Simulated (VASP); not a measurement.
# LaSi3Ru with r2SCAN: from relaxation to properties

How well does r2SCAN reproduce what experiment finds for LaSi3Ru? The cell is relaxed first, and properties follow on it. The steps: full relaxation (r2SCAN), density, ELF and potential (r2SCAN), band structure (r2SCAN), density of states (r2SCAN), zone-centre phonons (r2SCAN), field gradients at the nuclei (r2SCAN), volume scan with r2SCAN and fit for r2SCAN. The start is a computed cell from the Materials Project.

Main program and level: VASP 6.6.1; r2SCAN; plane waves and PAW (La, Si, Ru_pv).

The experiments to compare with:

For LaRuSi3, BaNiSn3-type tetragonal (arc melted, annealed at 900 C), “Signatures of spin-glass behavior in the induced magnetic moment system PrRuSi3” (2014, arxiv:1407.5209) gives, by powder X-ray diffraction, Rietveld: lattice constant a 4.263 ± 0.001 Å; lattice constant c 9.944 ± 0.001 Å.

## 1. The starting structure

Before any relaxation, the start is as follows. The structure is tetragonal, space group I4mm (No. 107). Conventional cell: a = 4.265 Å, b = 4.265 Å, c = 9.964 Å, α = 90.00°, β = 90.00°, γ = 90.00°. La has 12 Si at 3.12 to 3.37 Å and 5 Ru at 3.39 to 3.42 Å nearest. Si has 1 Ru at 2.37 Å and 4 Si at 2.65 Å and 4 La at 3.12 Å nearest. Nearest to Si lie 2 Ru at 2.38 Å and 6 Si at 2.65 to 3.02 Å and 4 La at 3.19 to 3.37 Å. Nearest to Ru lie 5 Si at 2.37 to 2.38 Å and 5 La at 3.39 to 3.42 Å. Farther neighbours are not listed.

## 2. Full relaxation (r2SCAN)

Properties are meant for the cell that this level of theory prefers, so cell and atoms are relaxed first (ISIF = 3) until forces and stress are small; EDIFFG sets the threshold. r2SCAN adds the kinetic-energy density, costs more than a GGA and is run with LASPH.

The input, INCAR:

```
SYSTEM = LaSi3Ru
PREC = Accurate
ENCUT = 400
EDIFF = 1E-06
NELM = 100
ISMEAR = 0
SIGMA = 0.05
LREAL = .FALSE.
ALGO = Normal
METAGGA = R2SCAN
LASPH = .TRUE.
NBANDS = 24
LORBIT = 11
LWAVE = .FALSE.
LCHARG = .FALSE.
KPAR = 4
IBRION = 2
NSW = 60
ISIF = 3
EDIFFG = -0.01
```

The input, POSCAR:

```
LaSi3Ru
1.0
    0.0000000000     -4.2654573200      0.0000000000
   -4.2654573200      0.0000000000      0.0000000000
    2.1327286600     -2.1327286600     -4.9822326100
La Si Ru
1 3 1
Direct
    0.9992937100      0.0007062900      0.0014125800
    0.4177275300      0.5822724700      0.1645449400
    0.2606647200      0.2393352800      0.4786705600
    0.7606647200      0.7393352800      0.4786705600
    0.6556503100      0.3443496900      0.6886993800
```

The input, KPOINTS:

```
Automatic mesh
0
Gamma
6 6 6
0 0 0
```

The projector-augmented-wave data sets are La, Si and Ru_pv (PBE family, release 64).

Command:

```bash
mpirun -np 4 vasp_std
```

What it wrote:

```text
[banner, memory and clock lines left out]
running    4 mpi-ranks, on    1 nodes
 distrk:  each k-point on    1 cores,    4 groups
 distr:  one band on    1 cores,    1 groups

 POSCAR found type information on POSCAR LaSiRu
 POSCAR found :  3 types and       5 ions
|                                                                             |
|               ----> ADVICE to this user running VASP <----                  |
|                                                                             |
|     You enforced a specific xc type in the INCAR file but a different       |
|     [... a line on the potential file left out ...]
|     I HOPE YOU KNOW WHAT YOU ARE DOING!                                     |
|                                                                             |

 LDA part: xc-table for (None), standard interpolation
 POSCAR, INCAR and KPOINTS ok, starting setup
 FFT: planning ... GRIDC
 FFT: planning ... GRID_SOFT
 FFT: planning ... GRID
 WAVECAR not read
 entering main loop
       N       E                     dE             d eps       ncg     rms          rms(c)
DAV:   1     0.207513447198E+03    0.20751E+03   -0.14702E+04  1768   0.162E+03
DAV:   2    -0.554178181296E+02   -0.26293E+03   -0.25453E+03  1680   0.340E+02
DAV:   3    -0.927003775654E+02   -0.37283E+02   -0.36197E+02  2312   0.123E+02
DAV:   4    -0.950623945151E+02   -0.23620E+01   -0.23440E+01  2400   0.338E+01
DAV:   5    -0.951843306625E+02   -0.12194E+00   -0.12182E+00  2112   0.620E+00    0.180E+01
DAV:   6    -0.855752826047E+02    0.96090E+01   -0.13258E+01  2032   0.269E+01    0.604E+00
DAV:   7    -0.851524773718E+02    0.42281E+00   -0.46316E+00  2432   0.169E+01    0.505E+00
DAV:   8    -0.851470033981E+02    0.54740E-02   -0.41799E-01  2288   0.495E+00    0.200E+00
DAV:   9    -0.851514072473E+02   -0.44038E-02   -0.17151E-01  2248   0.294E+00    0.830E-01
DAV:  10    -0.851507097432E+02    0.69750E-03   -0.35690E-02  2408   0.160E+00    0.158E-01
DAV:  11    -0.851511165428E+02   -0.40680E-03   -0.19557E-03  2376   0.275E-01    0.823E-02
DAV:  12    -0.851512690701E+02   -0.15253E-03   -0.57391E-04  2488   0.148E-01    0.518E-02
DAV:  13    -0.851512885800E+02   -0.19510E-04   -0.19495E-04  2304   0.977E-02    0.996E-03
DAV:  14    -0.851513350060E+02   -0.46426E-04   -0.12151E-04  2424   0.725E-02    0.993E-03
DAV:  15    -0.851513297136E+02    0.52924E-05   -0.37018E-05  2024   0.490E-02    0.576E-03
DAV:  16    -0.851513296998E+02    0.13753E-07   -0.36946E-06  1968   0.180E-02
   1 F= -.85151330E+02 E0= -.85150068E+02  d E =-.851513E+02
 curvature:   0.00 expect dE= 0.000E+00 dE for cont linesearch  0.000E+00
 trial: gam= 0.00000 g(F)=  0.443E-03 g(S)=  0.109E-02 ort = 0.000E+00 (trialstep = 0.100E+01)
 search vector abs. value=  0.153E-02
 bond charge predicted
       N       E                     dE             d eps       ncg     rms          rms(c)
DAV:   1    -0.851561605933E+02   -0.48309E-02   -0.17758E-01  2272   0.498E+00    0.505E-01
DAV:   2    -0.851542237726E+02    0.19368E-02   -0.48431E-02  2064   0.167E+00    0.349E-01
DAV:   3    -0.851525254716E+02    0.16983E-02   -0.11222E-02  2360   0.893E-01    0.102E-01
DAV:   4    -0.851524257615E+02    0.99710E-04   -0.10784E-03  2448   0.251E-01    0.349E-02
DAV:   5    -0.851524297971E+02   -0.40356E-05   -0.24966E-04  2280   0.129E-01    0.254E-02
DAV:   6    -0.851524345275E+02   -0.47305E-05   -0.40699E-05  2488   0.509E-02    0.118E-02
DAV:   7    -0.851524392226E+02   -0.46951E-05   -0.30261E-05  2224   0.403E-02    0.507E-03
DAV:   8    -0.851524395283E+02   -0.30569E-06   -0.87252E-05  1968   0.715E-02    0.407E-03
DAV:   9    -0.851524386465E+02    0.88182E-06   -0.55780E-05  1992   0.614E-02    0.206E-03
DAV:  10    -0.851524375498E+02    0.10967E-05   -0.12596E-05  2072   0.311E-02    0.916E-04
DAV:  11    -0.851524377153E+02   -0.16551E-06   -0.64195E-07  1696   0.696E-03
   2 F= -.85152438E+02 E0= -.85151298E+02  d E =-.110802E-02
[... from here on, the cycles between the ionic steps are left out ...]
   3 F= -.85152660E+02 E0= -.85151567E+02  d E =-.133062E-02
   4 F= -.85153112E+02 E0= -.85152079E+02  d E =-.451486E-03
   5 F= -.85153114E+02 E0= -.85152077E+02  d E =-.453892E-03
   6 F= -.85153236E+02 E0= -.85152200E+02  d E =-.121840E-03
   7 F= -.85153270E+02 E0= -.85152235E+02  d E =-.156185E-03
   8 F= -.85153278E+02 E0= -.85152242E+02  d E =-.163424E-03
   9 F= -.85153280E+02 E0= -.85152244E+02  d E =-.165589E-03
  10 F= -.85153280E+02 E0= -.85152244E+02  d E =-.165653E-03
  11 F= -.85153280E+02 E0= -.85152244E+02  d E =-.165979E-03
 curvature:  -0.10 expect dE=-0.420E-05 dE for cont linesearch -0.178E-07
 trial: gam= 0.30628 g(F)=  0.119E-04 g(S)=  0.289E-04 ort =-0.738E-05 (trialstep = 0.979E+00)
 search vector abs. value=  0.658E-04
 bond charge predicted
       N       E                     dE             d eps       ncg     rms          rms(c)
DAV:   1    -0.851534524284E+02   -0.17278E-03   -0.11150E-02  1872   0.112E+00    0.138E-01
DAV:   2    -0.851534590453E+02   -0.66168E-05   -0.48067E-03  2232   0.548E-01    0.100E-01
DAV:   3    -0.851532923495E+02    0.16670E-03   -0.10338E-03  2144   0.234E-01    0.207E-02
DAV:   4    -0.851532949308E+02   -0.25813E-05   -0.70804E-05  2416   0.582E-02    0.903E-03
DAV:   5    -0.851532939583E+02    0.97249E-06   -0.12892E-05  2304   0.240E-02    0.733E-03
DAV:   6    -0.851532929490E+02    0.10093E-05   -0.27755E-06  1336   0.120E-02    0.130E-03
DAV:   7    -0.851532927218E+02    0.22714E-06   -0.29313E-07   968   0.802E-03
  12 F= -.85153293E+02 E0= -.85152253E+02  d E =-.125339E-04
 trial-energy change:   -0.000013  1 .order   -0.000014   -0.000038    0.000010
 step:   0.7791(harm=  0.7791)  dis= 0.00061  next Energy=   -85.153295 (dE=-0.150E-04)
 reached required accuracy - stopping structural energy minimisation
```

Run time: 4.5 min. Hardware: 4 MPI ranks of Intel Xeon Platinum 8488C (Sapphire Rapids), shared host; peak memory 0.94 GiB.

The logs omit lines about the potential files and the build; timing stands in the text.

Parts of OUTCAR (step 2):

```text
ion  position               nearest neighbor table
   1  0.999  0.001  0.001-   2 3.12   2 3.12   2 3.12   2 3.12   3 3.19   4 3.19   4 3.19   3 3.19
                             3 3.37   4 3.37   3 3.37   4 3.37   5 3.39   5 3.39   5 3.39   5 3.39
   2  0.418  0.582  0.165-   5 2.37   3 2.65   4 2.65   3 2.65   4 2.65   1 3.12   1 3.12   1 3.12
                             1 3.12
   3  0.261  0.239  0.479-   5 2.38   5 2.38   2 2.65   2 2.65   4 3.02   4 3.02   4 3.02   4 3.02
                             1 3.19   1 3.19   1 3.37   1 3.37
   4  0.761  0.739  0.479-   5 2.38   5 2.38   2 2.65   2 2.65   3 3.02   3 3.02   3 3.02   3 3.02
                             1 3.19   1 3.19   1 3.37   1 3.37
   5  0.656  0.344  0.689-   2 2.37   3 2.38   3 2.38   4 2.38   4 2.38   1 3.39   1 3.39   1 3.39
                             1 3.39   1 3.42

  LATTYP: Found a body centered tetragonal cell.
 ALAT       =     4.2654573200
 C/A-ratio  =     2.3360836770

 Subroutine GETGRP returns: Found  8 space group operations
 (whereof  8 operations were pure point group operations)

The static configuration has the point symmetry C_4v.

 Found     30 irreducible k-points:

   k-points           NKPTS =     30   k-points in BZ     NKDIM =     30   number of bands    NBANDS=     24

   dimension x,y,z NGX =    28 NGY =   28 NGZ =   40
   dimension x,y,z NGXF=    56 NGYF=   56 NGZF=   80

   ENCUT  =  400.0 eV  29.40 Ry    5.42 a.u.   6.96  6.96  9.50*2*pi/ulx,y,z

   NELECT =      37.0000    total number of electrons

 k-points in reciprocal lattice and weights: Automatic mesh
   0.00000000  0.00000000  0.00000000       0.005
   0.16666667  0.00000000  0.00000000       0.037
   0.33333333  0.00000000  0.00000000       0.037
   0.50000000  0.00000000  0.00000000       0.019
   0.16666667  0.16666667  0.00000000       0.019
   0.33333333  0.16666667  0.00000000       0.074
   0.50000000  0.16666667 -0.00000000       0.074
  -0.33333333  0.16666667 -0.00000000       0.074
  -0.16666667  0.16666667  0.00000000       0.037
[...]
-0.16666667  0.16666667  0.33333333       0.019
   0.00000000  0.00000000  0.50000000       0.005

 average (electrostatic) potential at core
       1 -99.7231       2 -82.5679       3 -82.7759       4 -82.7759       5 -74.5906

 E-fermi :   9.4597

 k-point     1 :       0.0000    0.0000    0.0000
  band No.  band energies     occupation
    ...
     14       6.6028      2.00000
     15       7.4403      2.00000
     16       7.6845      2.00000
     17       8.6930      2.00000
     18       8.6930      2.00000
     19      10.0753      0.00000
     20      10.0753      0.00000
     21      11.4432      0.00000
     22      12.1504      0.00000
     23      12.3023      0.00000
    ...

 k-point     2 :       0.1667    0.0000    0.0000
  band No.  band energies     occupation
    ...
     15       7.2457      2.00000
     16       7.6081      2.00000
     17       8.6795      2.00000
     18       8.7203      2.00000
     19       9.4750      0.66438
     20       9.6464      0.00000
     21      11.4995      0.00000
     22      12.2185      0.00000
     23      12.4031      0.00000
     24      12.4908      0.00000

 k-point     3 :       0.3333    0.0000    0.0000
  band No.  band energies     occupation
    ...
     15       7.4462      2.00000
     16       7.7147      2.00000
     17       8.1579      2.00000
     18       8.5153      2.00000
     19       9.2889      2.00000
     20       9.9295      0.00000
     21      11.5823      0.00000
     22      12.2943      0.00000
     23      12.5042      0.00000
     24      12.5698      0.00000

  Total       -0.0146182     -0.0146182     -0.0325387      0.0000000      0.0000000      0.0000000
  in kB       -0.2585547     -0.2585547     -0.5755195      0.0000000      0.0000000      0.0000000
  external PRESSURE =      -0.3642096 kB  Pullay stress =       0.0000000 kB

  energy-cutoff  :      400.00
  volume of cell :       90.58
      direct lattice vectors                 reciprocal lattice vectors
     0.000000000 -4.252574040  0.000000000     0.000000000 -0.235151696  0.099821278
    -4.252574040  0.000000000  0.000000000    -0.235151696  0.000000000 -0.099821278
     2.126287020 -2.126287020 -5.008952090    -0.000000000  0.000000000 -0.199642556

 POSITION                                       TOTAL-FORCE (eV/Angst)
 -----------------------------------------------------------------------------------
      0.00000     -4.25257     -0.02184        -0.000000      0.000000      0.004578
     -2.12629     -2.12629     -0.81380         0.000000     -0.000000      0.004987
      0.00000     -2.12629     -2.39519         0.000000     -0.000000     -0.006612
     -2.12629     -4.25257     -2.39519         0.000000     -0.000000     -0.006612
      0.00000     -4.25257     -3.45019         0.000000     -0.000000      0.003658
 -----------------------------------------------------------------------------------
    total drift:                               -0.000538      0.000537      0.006221

  FREE ENERGIE OF THE ION-ELECTRON SYSTEM (eV)
  ---------------------------------------------------
  free  energy   TOTEN  =       -85.1532927218 eV

  energy  without entropy=      -85.1512142669  energy(sigma->0) =      -85.15225349

 reached required accuracy - stopping structural energy minimisation

 total charge
# of ion       s       p       d       f       tot
--------------------------------------------------
    1        1.989   5.681   0.749   0.144   8.563
    2        0.785   0.876   0.000   0.000   1.660
    3        0.773   0.843   0.000   0.000   1.616
    4        0.773   0.843   0.000   0.000   1.616
    5        0.385   6.309   6.244   0.000  12.939
--------------------------------------------------
tot          4.705  14.551   6.993   0.144  26.393

[... 3 further parts left out ...]
```

This run has no spin polarisation. Its electron count is odd, so without a moment it is a metal by construction. The k-mesh is coarse for a metal. The PAW data sets were made with PBE, which is usual practice but a small mismatch for other functionals. The run keeps the 8 symmetry operations of its start, so it cannot find a distortion of lower symmetry.

Step by step:

```
step  energy less that of the first step (eV)  largest force (eV/Å)  pressure (GPa)  volume (Å³)
   1                                   0.0000                0.0673           -0.14        90.65
   2                                  -0.0011                0.0567            0.15        90.44
   3                                  -0.0013                0.0622            0.30        90.34
   4                                  -0.0018                0.0381           -0.12        90.60
   5                                  -0.0018                0.0424           -0.07        90.57
   6                                  -0.0019                0.0197           -0.02        90.54
   7                                  -0.0019                0.0122           -0.01        90.53
   8                                  -0.0019                0.0116            0.02        90.52
   9                                  -0.0019                0.0105            0.04        90.51
  10                                  -0.0019                0.0128            0.04        90.52
  11                                  -0.0019                0.0101            0.05        90.52
  12                                  -0.0020                0.0066           -0.04        90.58
```

```
conventional cell, symmetrised  before   after  change
                         a (Å)   4.265   4.253  -0.3 %
                         b (Å)   4.265   4.253  -0.3 %
                         c (Å)   9.964  10.018  +0.5 %
              volume (Å³/atom)   18.13   18.12  -0.1 %
```

The atoms that moved most (Å, as changes of fractional coordinates times the final cell):

```
atom     dx     dy      dz  length
 La1  0.000  0.000  -0.015   0.015
 Si2  0.000  0.000   0.010   0.010
```

The relaxed structure:

```xyz
5
Lattice="0.0000 -4.2526 0.0000 -4.2526 0.0000 0.0000 2.1263 -2.1263 -5.0090" Properties=species:S:1:pos:R:3 pbc="T T T"
La    0.0000   -4.2526   -0.0218
Si   -2.1263   -2.1263   -0.8138
Si    0.0000   -2.1263   -2.3952
Si   -2.1263   -4.2526   -2.3952
Ru    0.0000   -4.2526   -3.4502
```

Numbers from this step:

| Item | Value |
| --- | --- |
| electrons | 37 |
| bands | 24 |
| irreducible k-points | 30 |
| symmetry operations | 8 |
| free energy (TOTEN) | -85.1533 eV |
| energy at zero smearing | -85.1523 eV |
| Fermi energy | 9.460 eV |
| pressure | -0.03642 GPa |
| metallic | yes |
| SCF cycles over all ionic steps | 82 |

It ends with a largest force of 0.007 eV/Å and a pressure of -0.04 GPa.

[end of part 1 of 6]

[Lines on the potential files, build, host, timing and source positions are cut from VASP's logs without a mark.]

[Logs are printed without paths, hosts, clocks, repeated set-up lines and the standing remarks that a program may print on its own settings, such as how far it seeks lower states.]

[Hosts, paths, dates, database ids (printed as entryN), source tags and the programs' standing remarks are cut or masked in the printed files.]

[A measured line is paired with the nearest computed mode of its activity, which favours agreement.]

[In band tables of VASP the shares of atoms and orbitals are scaled to a sum of 1 inside the atoms' spheres.]
